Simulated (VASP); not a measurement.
# LiBi (P4/mmm) in VASP: notebook

One crystal, LiBi, is run at these levels: LDA; tasks: single point.

All numbers are computed with VASP 6.6.1; they aren't measurements. Logs are shortened: lines on timing, memory, paths and dates and some standing lists are left out, and cuts for length are marked.

### Step 1. The crystal as given

The structure is tetragonal, space group P4/mmm (No. 123). Conventional cell: a = 3.321 Å, b = 3.321 Å, c = 4.320 Å, α = 90.00°, β = 90.00°, γ = 90.00°. Li (site symmetry 4/mmm) has 8 Bi at 3.19 Å and 4 Li at 3.32 Å as nearest neighbours. Bi (site symmetry 4/mmm) is surrounded by 8 Li at 3.19 Å and 4 Bi at 3.32 Å.

The cell comes from a database or a generator and needn't be the stable form of this composition.

### Step 2. Single point, LDA

File INCAR:

```
PREC = Accurate ; ENCUT = 520
EDIFF = 1E-6 ; ISMEAR = 0
SIGMA = 0.15 ; LREAL = False
LASPH = True ; NELM = 100
ALGO = Fast ; ISIF = 2
LWAVE = False ; LCHARG = False
GGA = CA ; NBANDS = 16
```

File KPOINTS:

```
regular mesh
0
Gamma
  16 16 12
```

File POSCAR:

```
LiBi
1.0
    3.3205900300      0.0000000000      0.0000000000
    0.0000000000      3.3205900300      0.0000000000
    0.0000000000      0.0000000000      4.3197881600
Li Bi
1 1
Direct
    0.5000000000      0.5000000000      0.5000000000
    0.0000000000      0.0000000000      0.0000000000
```

Potentials or basis: VASP PAW LDA potentials, release 64 (Li_sv, Bi_d).

On the command line:

```bash
$ cat potpaw_LDA.64/Li_sv/POTCAR potpaw_LDA.64/Bi_d/POTCAR > POTCAR
$ mpirun -np 1 vasp_std > vasp.out
```

OUTCAR:

```text
PREC = Accurate
   ENCUT = 520
   EDIFF = 1E-6
   ISMEAR = 0
   LREAL = False
   LASPH = True
   NELM = 100
   ISIF = 2
   GGA = CA

 ion  position               nearest neighbor table
   1  0.500  0.500  0.500-   2 3.19   2 3.19   2 3.19   2 3.19   2 3.19   2 3.19   2 3.19   2 3.19

   2  0.000  0.000  0.000-   1 3.19   1 3.19   1 3.19   1 3.19   1 3.19   1 3.19   1 3.19   1 3.19

  LATTYP: Found a simple tetragonal cell.
 ALAT       =     3.3205900300
 C/A-ratio  =     1.3009098145

  Lattice vectors:

 A1 = (   3.3205900300,   0.0000000000,   0.0000000000)
 A2 = (   0.0000000000,   3.3205900300,   0.0000000000)
 A3 = (   0.0000000000,   0.0000000000,   4.3197881600)

Analysis of symmetry for initial positions (statically):
=====================================================================
 Subroutine PRICEL returns:
 Original cell was already a primitive cell.

 Routine SETGRP: Setting up the symmetry group for a
 simple tetragonal supercell.

 Subroutine GETGRP returns: Found 16 space group operations
 (whereof 16 operations were pure point group operations)
 out of a pool of 16 trial point group operations.

The static configuration has the point symmetry D_4h.

Analysis of symmetry for dynamics (positions and initial velocities):
=====================================================================
 Subroutine PRICEL returns:
 Original cell was already a primitive cell.

 Routine SETGRP: Setting up the symmetry group for a
 simple tetragonal supercell.

 Subroutine GETGRP returns: Found 16 space group operations
 (whereof 16 operations were pure point group operations)
 out of a pool of 16 trial point group operations.

The dynamic configuration has the point symmetry D_4h.

 Subroutine INISYM returns: Found 16 space group operations
 (whereof 16 operations are pure point group operations),
 and found     1 'primitive' translations

----------------------------------------------------------------------------------------

                                     Primitive cell

  volume of cell :      47.6314

  direct lattice vectors                    reciprocal lattice vectors
     3.320590030  0.000000000  0.000000000     0.301151299  0.000000000  0.000000000
     0.000000000  3.320590030  0.000000000     0.000000000  0.301151299  0.000000000
     0.000000000  0.000000000  4.319788160     0.000000000  0.000000000  0.231492833

  length of vectors
     3.320590030  3.320590030  4.319788160     0.301151299  0.301151299  0.231492833

  position of ions in fractional coordinates (direct lattice)
     0.500000000  0.500000000  0.500000000
     0.000000000  0.000000000  0.000000000

  ion indices of the primitive-cell ions
   primitive index   ion index
                 1           1
                 2           2

----------------------------------------------------------------------------------------

 KPOINTS: regular mesh

Automatic generation of k-mesh.
 Grid dimensions read from file:
 generate k-points for:   16   16   12

 Generating k-lattice:

  Cartesian coordinates                     Fractional coordinates (reciprocal lattice)
     0.018821956  0.000000000  0.000000000     0.062500000  0.000000000  0.000000000
     0.000000000  0.018821956  0.000000000     0.000000000  0.062500000  0.000000000
     0.000000000  0.000000000  0.019291069     0.000000000  0.000000000  0.083333333

  Length of vectors
     0.018821956  0.018821956  0.019291069

  Shift w.r.t. Gamma in fractional coordinates (k-lattice)
     0.000000000  0.000000000  0.000000000

 Subroutine IBZKPT returns following result:
 ===========================================

 Found    315 irreducible k-points:

 Following reciprocal coordinates:
            Coordinates               Weight
  0.000000  0.000000  0.000000      1.000000
  0.062500  0.000000  0.000000      4.000000
  0.125000  0.000000  0.000000      4.000000
  0.187500  0.000000  0.000000      4.000000
  0.250000  0.000000  0.000000      4.000000
  0.312500  0.000000  0.000000      4.000000
[... 16 lines left out ...]
  0.437500  0.125000  0.000000      8.000000
  0.500000  0.125000  0.000000      4.000000
 [... further k-points ...]
   k-points           NKPTS =    315   k-points in BZ     NKDIM =    315   number of bands    NBANDS=     16
   number of dos      NEDOS =    301   number of ions     NIONS =      2
   total plane-waves  NPLWV =  25088
   dimension x,y,z NGX =    28 NGY =   28 NGZ =   32
   dimension x,y,z NGXF=    56 NGYF=   56 NGZF=   64
   ions per type =               1   1
   NGX,Y,Z   is equivalent  to a cutoff of  14.02, 14.02, 12.32 a.u.
   NGXF,Y,Z  is equivalent  to a cutoff of  28.04, 28.04, 24.63 a.u.
 SYSTEM =  unknown system
   PREC   = accura    normal or accurate (medium, high low for compatibility)
   ISTART =      0    job   : 0-new  1-cont  2-samecut
   ICHARG =      2    charge: 1-file 2-atom 10-const
   ISPIN  =      1    spin polarized calculation?
   LNONCOLLINEAR =      F non collinear calculations
   LSORBIT =      F    spin-orbit coupling
   LASPH  =      T    aspherical Exc in radial PAW
   ENCUT  =  520.0 eV  38.22 Ry    6.18 a.u.   6.17  6.17  8.03*2*pi/ulx,y,z
   NELM   =    100;   NELMIN=  2; NELMDL= -5     # of ELM steps
   EDIFF  = 0.1E-05   stopping-criterion for ELM
   LREAL  =      F    real-space projection
   EDIFFG = 0.1E-04   stopping-criterion for IOM
   NSW    =      0    number of steps for IOM
   IBRION =     -1    ionic relax: 0-MD 1-quasi-New 2-CG
   NFREE  =      0    steps in history (QN), initial steepest desc. (CG)
   ISIF   =      2    stress and relaxation
   ISYM   =      2    0-nonsym 1-usesym 2-fastsym
   POTIM  = 0.5000    time-step for ionic-motion
   TEBEG  =    0.0;   TEEND  =   0.0 temperature during run
   PSTRESS=    0.0 pullay stress
   NELECT =      18.0000    total number of electrons
   NUPDOWN=      -1.0000    fix difference up-down
   EMIN   =  10.00;   EMAX   =-10.00  energy-range for DOS
   EFERMI =   0.00;   METHOD = LEGACY
   ISMEAR =     0;   SIGMA  =   0.15  broadening in eV -4-tet -1-fermi 0-gaus
   EFERMI_NEDOS =   21; number of points for ismear=-14 and -15
   IALGO  =     68    algorithm
   IMIX   =      4    mixing-type and parameters
     AMIX     =   0.40;   BMIX     =  1.00
     AMIX_MAG =   1.60;   BMIX_MAG =  1.00
  volume/ion in A,a.u.               =      23.82       160.72
  Fermi-wavevector in a.u.,A,eV,Ry     =   1.183590  2.236661 19.060206  1.400886
  Thomas-Fermi vector in A             =   2.319821
   LORBIT       =      0    0 simple, 1 ext, 2 COOP (PROOUT), +10 PAW based schemes
   GGA     = CA    functional components
   LHFCALC =     F    Hartree Fock is set to
   AEXX    =    0.0000 exact exchange contribution
   IVDW    =     0    specifies the selected vdW correction
   LEPSILON=     F    determine dielectric tensor
   LRPA    =     F    only Hartree local field effects (RPA)
 non-spin polarized calculation
 RMM-DIIS sequential band-by-band and
 Gauss-broadening in eV      SIGMA  =   0.15
  energy-cutoff  :      520.00
  volume of cell :       47.63
 maximum number of plane-waves:      1312
 NGX is ok and might be reduce to    28
   NGX = 13   NGY = 13   NGZ = 17

 number of electron      18.0000002 magnetization

 Free energy of the ion-electron system (eV)
  ---------------------------------------------------
  ext. energy  EPLUGINS =         0.00000000
  ---------------------------------------------------
  free energy    TOTEN  =        -7.45313617 eV

  energy without entropy =       -7.44427538  energy(sigma->0) =       -7.44870577

 E-fermi :   5.3972     XC(G=0):  -9.4749

 val. band max:        5.3902141782   @ k =   0.5000   0.4375   0.3333
 cond. band min:       5.4135834753   @ k =   0.1875   0.0625   0.5000
 fundamental gap:      0.0233692971
 Fermi energy:         5.3971868466

 k-point     1 :       0.0000    0.0000    0.0000
  band No.  band energies     occupation
      1     -40.5173      2.00000
      2     -17.3184      2.00000
      3     -17.1324      2.00000
      4     -17.0545      2.00000
      5     -17.0383      2.00000
      6     -17.0383      2.00000
[... 8 lines left out ...]
     15      16.2744      0.00000
     16      16.2744      0.00000

 k-point     2 :       0.0625    0.0000    0.0000
  band No.  band energies     occupation
      1     -40.5172      2.00000
      2     -17.3118      2.00000
      3     -17.1295      2.00000
      4     -17.0572      2.00000
      5     -17.0415      2.00000
      6     -17.0381      2.00000
[... 8 lines left out ...]
     15      15.9627      0.00000
     16      16.2841      0.00000

 k-point     3 :       0.1250    0.0000    0.0000
  band No.  band energies     occupation
      1     -40.5169      2.00000
      2     -17.2942      2.00000
      3     -17.1202      2.00000
      4     -17.0649      2.00000
      5     -17.0505      2.00000
      6     -17.0374      2.00000
[... 8 lines left out ...]
     15      15.2541      0.00000
     16      16.2906      0.00000

 k-point     4 :       0.1875    0.0000    0.0000
  band No.  band energies     occupation
      1     -40.5165      2.00000
      2     -17.2708      2.00000
      3     -17.1031      2.00000
      4     -17.0764      2.00000
      5     -17.0639      2.00000
      6     -17.0362      2.00000
[... 8 lines left out ...]
     15      16.2192      0.00000
     16      16.3452      0.00000
[... 324 lines left out ...]
 k-point    22 :       0.3750    0.1250    0.0000
  band No.  band energies     occupation
      1     -40.5147      2.00000
      2     -17.1836      2.00000
      3     -17.1278      2.00000
      4     -17.1071      2.00000
      5     -17.0441      2.00000
      6     -17.0168      2.00000
[... 8 lines left out ...]
     15      16.0169      0.00000
     16      17.3580      0.00000

 k-point    23 :       0.4375    0.1250    0.0000
  band No.  band energies     occupation
      1     -40.5144      2.00000
      2     -17.1775      2.00000
      3     -17.1357      2.00000
      4     -17.1158      2.00000
      5     -17.0433      2.00000
      6     -16.9957      2.00000
[... 8 lines left out ...]
     15      16.4737      0.00000
     16      17.2279      0.00000

 k-point    24 :       0.5000    0.1250    0.0000
  band No.  band energies     occupation
      1     -40.5143      2.00000
      2     -17.1756      2.00000
      3     -17.1385      2.00000
      4     -17.1189      2.00000
      5     -17.0431      2.00000
      6     -16.9880      2.00000
[... 8 lines left out ...]
     15      16.9026      0.00000
     16      16.9277      0.00000

 [... further k-points ...]
[... 5 lines left out ...]
  --------------------------------------------------------------------------------------
  -------------------------------------------------------------------------------------
  Total       -0.5960434     -0.5960434     -0.7829365      0.0000000     -0.0000000      0.0000000
  in kB      -20.0491274    -20.0491274    -26.3356573      0.0000000     -0.0000000      0.0000000
  external PRESSURE =     -22.1446373 kB  Pullay stress =       0.0000000 kB

 VOLUME and BASIS-vectors are now :
 -----------------------------------------------------------------------------
  energy-cutoff  :      520.00
  volume of cell :       47.63
      direct lattice vectors                 reciprocal lattice vectors
     3.320590030  0.000000000  0.000000000     0.301151299  0.000000000  0.000000000
     0.000000000  3.320590030  0.000000000     0.000000000  0.301151299  0.000000000
     0.000000000  0.000000000  4.319788160     0.000000000  0.000000000  0.231492833

 POSITION                                       TOTAL-FORCE (eV/Angst)
 -----------------------------------------------------------------------------------
      1.66030      1.66030      2.15989         0.000000      0.000000      0.000000
      0.00000      0.00000      0.00000         0.000000      0.000000      0.000000
 -----------------------------------------------------------------------------------
    total drift:                               -0.000000      0.000000     -0.000000

  FREE ENERGIE OF THE ION-ELECTRON SYSTEM (eV)
  ---------------------------------------------------
  free  energy   TOTEN  =        -7.4531361670 eV

  energy  without entropy=       -7.4442753784  energy(sigma->0) =       -7.44870577
```

Wall time 1.9 min (1 thread of Intel Xeon 6975P-C (Granite Rapids), shared host); peak memory 0.32 GiB.

Results:

```yaml
Free_energy: -7.4531 eV
Band_gap_on_the_k_mesh: none (metal or under the smearing width)
```

Levels at points of the mesh, in eV from the Fermi level:
```
           k point  band 5  band 6  band 7  band 8  band 9  band 10  band 11  band 12  band 13  band 14
(0.00, 0.00, 0.00)  -22.44  -22.44  -12.37   -1.84    1.64     2.72     2.72     6.72     7.19    10.35
(0.50, 0.00, 0.00)  -22.43  -22.39  -10.63   -4.73    0.48     2.87     4.12     4.90     5.76     8.84
(0.50, 0.50, 0.00)  -22.39  -22.34   -8.83   -3.12   -3.12     2.36     2.43     5.62     5.62     6.13
(0.00, 0.00, 0.50)  -22.44  -22.44  -12.07   -4.54    3.49     3.49     5.72     7.85     7.85     8.56
(0.50, 0.00, 0.50)  -22.43  -22.37  -10.27   -4.41   -2.90     1.53     5.37     8.73     9.13     9.50
(0.50, 0.50, 0.50)  -22.38  -22.34   -8.53   -2.39   -2.39    -0.29     2.21     2.21     2.25     5.82
```

Caveat: the cutoff is under 1.25 times the usual one of these potentials, so pressure, stress and relaxed cells hold a basis-set (Pulay) error; spin-orbit coupling is left out, which moves the levels of the heavy elements.

### Step 3. Single point, LDA

File INCAR:

```
ALGO = Fast
EDIFF = 1E-6
ENCUT = 520
GGA = CA
ISIF = 2
ISMEAR = 0
LASPH = True
LCHARG = False
LREAL = False
LWAVE = False
NBANDS = 16
NELM = 100
PREC = Accurate
SIGMA = 0.15
```

File KPOINTS:

```
k-points
0
Gamma
  14 14 12
```

POSCAR is that of step 2.

Potentials or basis: VASP PAW LDA potentials, release 64 (Li_sv, Bi_d).

On the command line:

```bash
$ cat potpaw_LDA.64/Li_sv/POTCAR potpaw_LDA.64/Bi_d/POTCAR > POTCAR
$ mpirun -np 1 vasp_std > vasp.out
```

Run time: 90 s. Hardware: 1 thread of Intel Xeon 6975P-C (Granite Rapids), shared host; peak memory 0.28 GiB.

It converged, with:

```
Free energy            : -7.4660 eV
Band gap on the k mesh : none (metal or under the smearing width)
```

Levels at points of the mesh, in eV from the Fermi level:
```
           k point  band 6  band 7  band 8  band 9  band 10  band 11  band 12  band 13
(0.00, 0.00, 0.00)  -22.44  -12.38   -1.85    1.63     2.72     2.72     6.71     7.19
(0.50, 0.00, 0.00)  -22.39  -10.64   -4.74    0.47     2.86     4.11     4.90     5.75
(0.50, 0.50, 0.00)  -22.35   -8.83   -3.12   -3.12     2.36     2.42     5.61     5.61
(0.00, 0.00, 0.50)  -22.44  -12.07   -4.54    3.49     3.49     5.71     7.84     7.84
(0.50, 0.00, 0.50)  -22.38  -10.27   -4.41   -2.91     1.52     5.37     8.72     9.12
(0.50, 0.50, 0.50)  -22.35   -8.53   -2.40   -2.40    -0.30     2.20     2.20     2.25
```

Caveat: the cutoff is under 1.25 times the usual one of these potentials, so pressure, stress and relaxed cells hold a basis-set (Pulay) error; spin-orbit coupling is left out, which moves the levels of the heavy elements.
